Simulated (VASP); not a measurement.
## K2TiF6: how numerical settings change the zone-centre modes

How far do the zone-centre frequencies of K2TiF6 depend on the numerical settings? The starting structure is a measured crystal structure from the Crystallography Open Database.

Program: VASP 6.6.1. Level of theory: Kohn-Sham DFT with plane waves and PAW; LDA. Results are calculated unless marked as measured.

### Step 1. Starting point

Symmetry: P-3m1, No. 164, trigonal system. The conventional cell has a = 5.715 Å, b = 5.715 Å, c = 4.656 Å, α = 90.00°, β = 90.00°, γ = 120.00°. Nearest to Ti lie 6 F at 1.92 Å. K has 12 F at 2.75 to 3.08 Å nearest. F has 1 Ti at 1.92 Å and 4 K at 2.75 to 3.08 Å nearest. Farther neighbours and most contacts between anions are not listed.

Structure file:

```xyz
9
Lattice="5.7150 0.0000 0.0000 -2.8575 4.9493 0.0000 0.0000 0.0000 4.6560" Properties=species:S:1:pos:R:3 pbc="T T T"
Ti    0.0000    0.0000    0.0000
K     2.8575    1.6498    1.3968
K     0.0000    3.2996    3.2592
F     2.8575    3.4051    3.5199
F     1.3373    0.7721    3.5199
F     4.3777    0.7721    3.5199
F     1.5202    4.1772    1.1361
F     0.0000    1.5442    1.1361
F    -1.5202    4.1772    1.1361
```

### Step 2. Reference modes

The cell comes from a relaxation at this level, not shown (118.44 Å³).

The input, INCAR:

```
SYSTEM = K2TiF6
PREC = Accurate
ENCUT = 520
EDIFF = 1E-08
NELM = 100
ISMEAR = 0
SIGMA = 0.03
LREAL = .FALSE.
ALGO = Normal
GGA = CA
NBANDS = 45
LASPH = .TRUE.
LORBIT = 11
LWAVE = .FALSE.
LCHARG = .FALSE.
KPAR = 16
IBRION = 6
NFREE = 2
POTIM = 0.015
NSW = 1
ISIF = 2
```

The input, POSCAR:

```
K2TiF6
1.0
    5.5506589853      0.0000000000      0.0000000000
   -2.7753294927      4.8070116890      0.0000000000
    0.0000000000      0.0000000000      4.4387935366
Ti K F
1 2 6
Direct
    0.0000000000      0.0000000000      0.0000000000
    0.6666666667      0.3333333333      0.2951025822
    0.3333333333      0.6666666667      0.7048974178
    0.8389698239      0.6779396479      0.7675429836
    0.3220603521      0.1610301761      0.7675429836
    0.8389698239      0.1610301761      0.7675429836
    0.6779396479      0.8389698239      0.2324570164
    0.1610301761      0.3220603521      0.2324570164
    0.1610301761      0.8389698239      0.2324570164
```

The input, KPOINTS:

```
Automatic mesh
0
Gamma
6 6 6
0 0 0
```

The projector-augmented-wave data sets are Ti_sv, K_sv and F (LDA family, release 64).

The run is started by

```bash
> mpirun -np 16 vasp_std
```

Output:

```text
[banner, memory and clock lines left out]
running   16 mpi-ranks, on    1 nodes
 distrk:  each k-point on    1 cores,   16 groups
 distr:  one band on    1 cores,    1 groups

 POSCAR found type information on POSCAR TiK F
 POSCAR found :  3 types and       9 ions
|                                                                             |
|           W    W    AA    RRRRR   N    N  II  N    N   GGGG   !!!           |
|           W    W   A  A   R    R  NN   N  II  NN   N  G    G  !!!           |
|           W    W  A    A  R    R  N N  N  II  N N  N  G       !!!           |
|           W WW W  AAAAAA  RRRRR   N  N N  II  N  N N  G  GGG   !            |
|           WW  WW  A    A  R   R   N   NN  II  N   NN  G    G                |
|           W    W  A    A  R    R  N    N  II  N    N   GGGG   !!!           |
|                                                                             |
|     For optimal performance we recommend to set                             |
|       NCORE = 2 up to number-of-cores-per-socket                            |
|     NCORE specifies how many cores store one orbital (NPAR=cpu/NCORE).      |
|     This setting can greatly improve the performance of VASP for DFT.       |
|     The default, NCORE=1 might be grossly inefficient on modern             |
|     multi-core architectures or massively parallel machines. Do your        |
|     Unfortunately you need to use the default for GW and RPA                |
|     calculations (for HF NCORE is supported but not extensively tested      |
|     yet).                                                                   |
|                                                                             |

 LDA part: xc-table for (Slater(with rela. corr.)+CA(PZ))
 , standard interpolation
 POSCAR, INCAR and KPOINTS ok, starting setup
 FFT: planning ... GRIDC
 FFT: planning ... GRID_SOFT
 FFT: planning ... GRID
 WAVECAR not read
 entering main loop
       N       E                     dE             d eps       ncg     rms          rms(c)
DAV:   1     0.829912765216E+03    0.82991E+03   -0.38477E+04  3060   0.167E+03
DAV:   2     0.255921787639E+02   -0.80432E+03   -0.77614E+03  3519   0.496E+02
DAV:   3    -0.595749299446E+02   -0.85167E+02   -0.84716E+02  3582   0.165E+02
DAV:   4    -0.637228457500E+02   -0.41479E+01   -0.41373E+01  4888   0.339E+01
DAV:   5    -0.638831818719E+02   -0.16034E+00   -0.16023E+00  4480   0.545E+00    0.242E+01
DAV:   6    -0.544177748351E+02    0.94654E+01   -0.32926E+01  4237   0.603E+01    0.795E+00
DAV:   7    -0.546792883138E+02   -0.26151E+00   -0.57803E+00  3862   0.138E+01    0.731E+00
DAV:   8    -0.546279335360E+02    0.51355E-01   -0.61042E-01  4257   0.714E+00    0.163E+00
DAV:   9    -0.546116015581E+02    0.16332E-01   -0.12142E-01  4015   0.301E+00    0.115E+00
DAV:  10    -0.546020441429E+02    0.95574E-02   -0.76917E-02  4072   0.156E+00    0.451E-01
DAV:  11    -0.546006096506E+02    0.14345E-02   -0.12035E-02  4524   0.104E+00    0.186E-01
DAV:  12    -0.546000505988E+02    0.55905E-03   -0.23684E-03  3937   0.511E-01    0.797E-02
DAV:  13    -0.546000136607E+02    0.36938E-04   -0.53831E-04  3745   0.121E-01    0.141E-02
DAV:  14    -0.546000149004E+02   -0.12397E-05   -0.17290E-05  4491   0.230E-02    0.717E-03
DAV:  15    -0.546000146653E+02    0.23509E-06   -0.42638E-06  3992   0.133E-02    0.588E-03
DAV:  16    -0.546000142208E+02    0.44442E-06   -0.76274E-07  4056   0.109E-02    0.621E-04
DAV:  17    -0.546000142253E+02   -0.44702E-08   -0.55351E-08  3696   0.124E-03
   1 F= -.54600014E+02 E0= -.54600014E+02  d E =-.332843E-12
[... from here on, the cycles between the ionic steps are left out ...]
   2 F= -.54596323E+02 E0= -.54596323E+02  d E =-.404701E-11
   3 F= -.54596323E+02 E0= -.54596323E+02  d E =-.403120E-11
   4 F= -.54597071E+02 E0= -.54597071E+02  d E =-.222371E-11
   5 F= -.54597071E+02 E0= -.54597071E+02  d E =-.222543E-11
   6 F= -.54599727E+02 E0= -.54599727E+02  d E =-.394881E-12
   7 F= -.54599727E+02 E0= -.54599727E+02  d E =-.389842E-12
   8 F= -.54599790E+02 E0= -.54599790E+02  d E =-.142039E-13
   9 F= -.54599808E+02 E0= -.54599808E+02  d E =-.618599E-11
  10 F= -.54599689E+02 E0= -.54599689E+02  d E =-.388551E-12
  11 F= -.54599689E+02 E0= -.54599689E+02  d E =-.388444E-12
  12 F= -.54598601E+02 E0= -.54598601E+02  d E =-.238033E-12
  13 F= -.54598683E+02 E0= -.54598683E+02  d E =-.100467E-11
  14 F= -.54599096E+02 E0= -.54599096E+02  d E =-.157578E-11
 Finite differences progress:
  Degree of freedom:   7/  7
  Displacement:        1/  2
  Total:              13/ 14
 bond charge predicted
       N       E                     dE             d eps       ncg     rms          rms(c)
DAV:   1    -0.545938968837E+02    0.51988E-02   -0.50786E+00  6120   0.115E+01    0.229E-01
DAV:   2    -0.545994956390E+02   -0.55988E-02   -0.63030E-02  6790   0.135E+00    0.212E-01
DAV:   3    -0.545993184929E+02    0.17715E-03   -0.13112E-03  9280   0.195E-01    0.124E-01
DAV:   4    -0.545991533480E+02    0.16514E-03   -0.39659E-04  7064   0.141E-01    0.373E-02
DAV:   5    -0.545991535639E+02   -0.21588E-06   -0.10988E-04  6800   0.720E-02    0.118E-02
DAV:   6    -0.545991532502E+02    0.31364E-06   -0.12394E-05  8200   0.255E-02    0.768E-03
DAV:   7    -0.545991526677E+02    0.58249E-06   -0.15055E-06  7840   0.892E-03    0.394E-03
DAV:   8    -0.545991525363E+02    0.13142E-06   -0.11297E-06  6800   0.690E-03    0.769E-04
DAV:   9    -0.545991525392E+02   -0.29286E-08   -0.10379E-07  6960   0.220E-03    0.494E-04
DAV:  10    -0.545991525398E+02   -0.59026E-09   -0.12003E-08  4136   0.856E-04
  15 F= -.54599153E+02 E0= -.54599153E+02  d E =-.132028E-12
 Finite differences progress:
  Degree of freedom:   7/  7
  Displacement:        2/  2
  Total:              14/ 14
```

It took 3.9 min on 16 MPI ranks of Intel Xeon 6975P-C (Granite Rapids), shared host; peak memory 14 GiB.

The logs omit lines about the potential files and the build; timing stands in the text.

(Continued in part 2 of 3.)

[Lines on the potential files, build, host, timing and source positions are cut from VASP's logs without a mark.]

[Logs are printed without paths, hosts, clocks, repeated set-up lines and the standing remarks that a program may print on its own settings, such as how far it seeks lower states.]

[Hosts, paths, dates, database ids (printed as entryN), source tags and the programs' standing remarks are cut or masked in the printed files.]
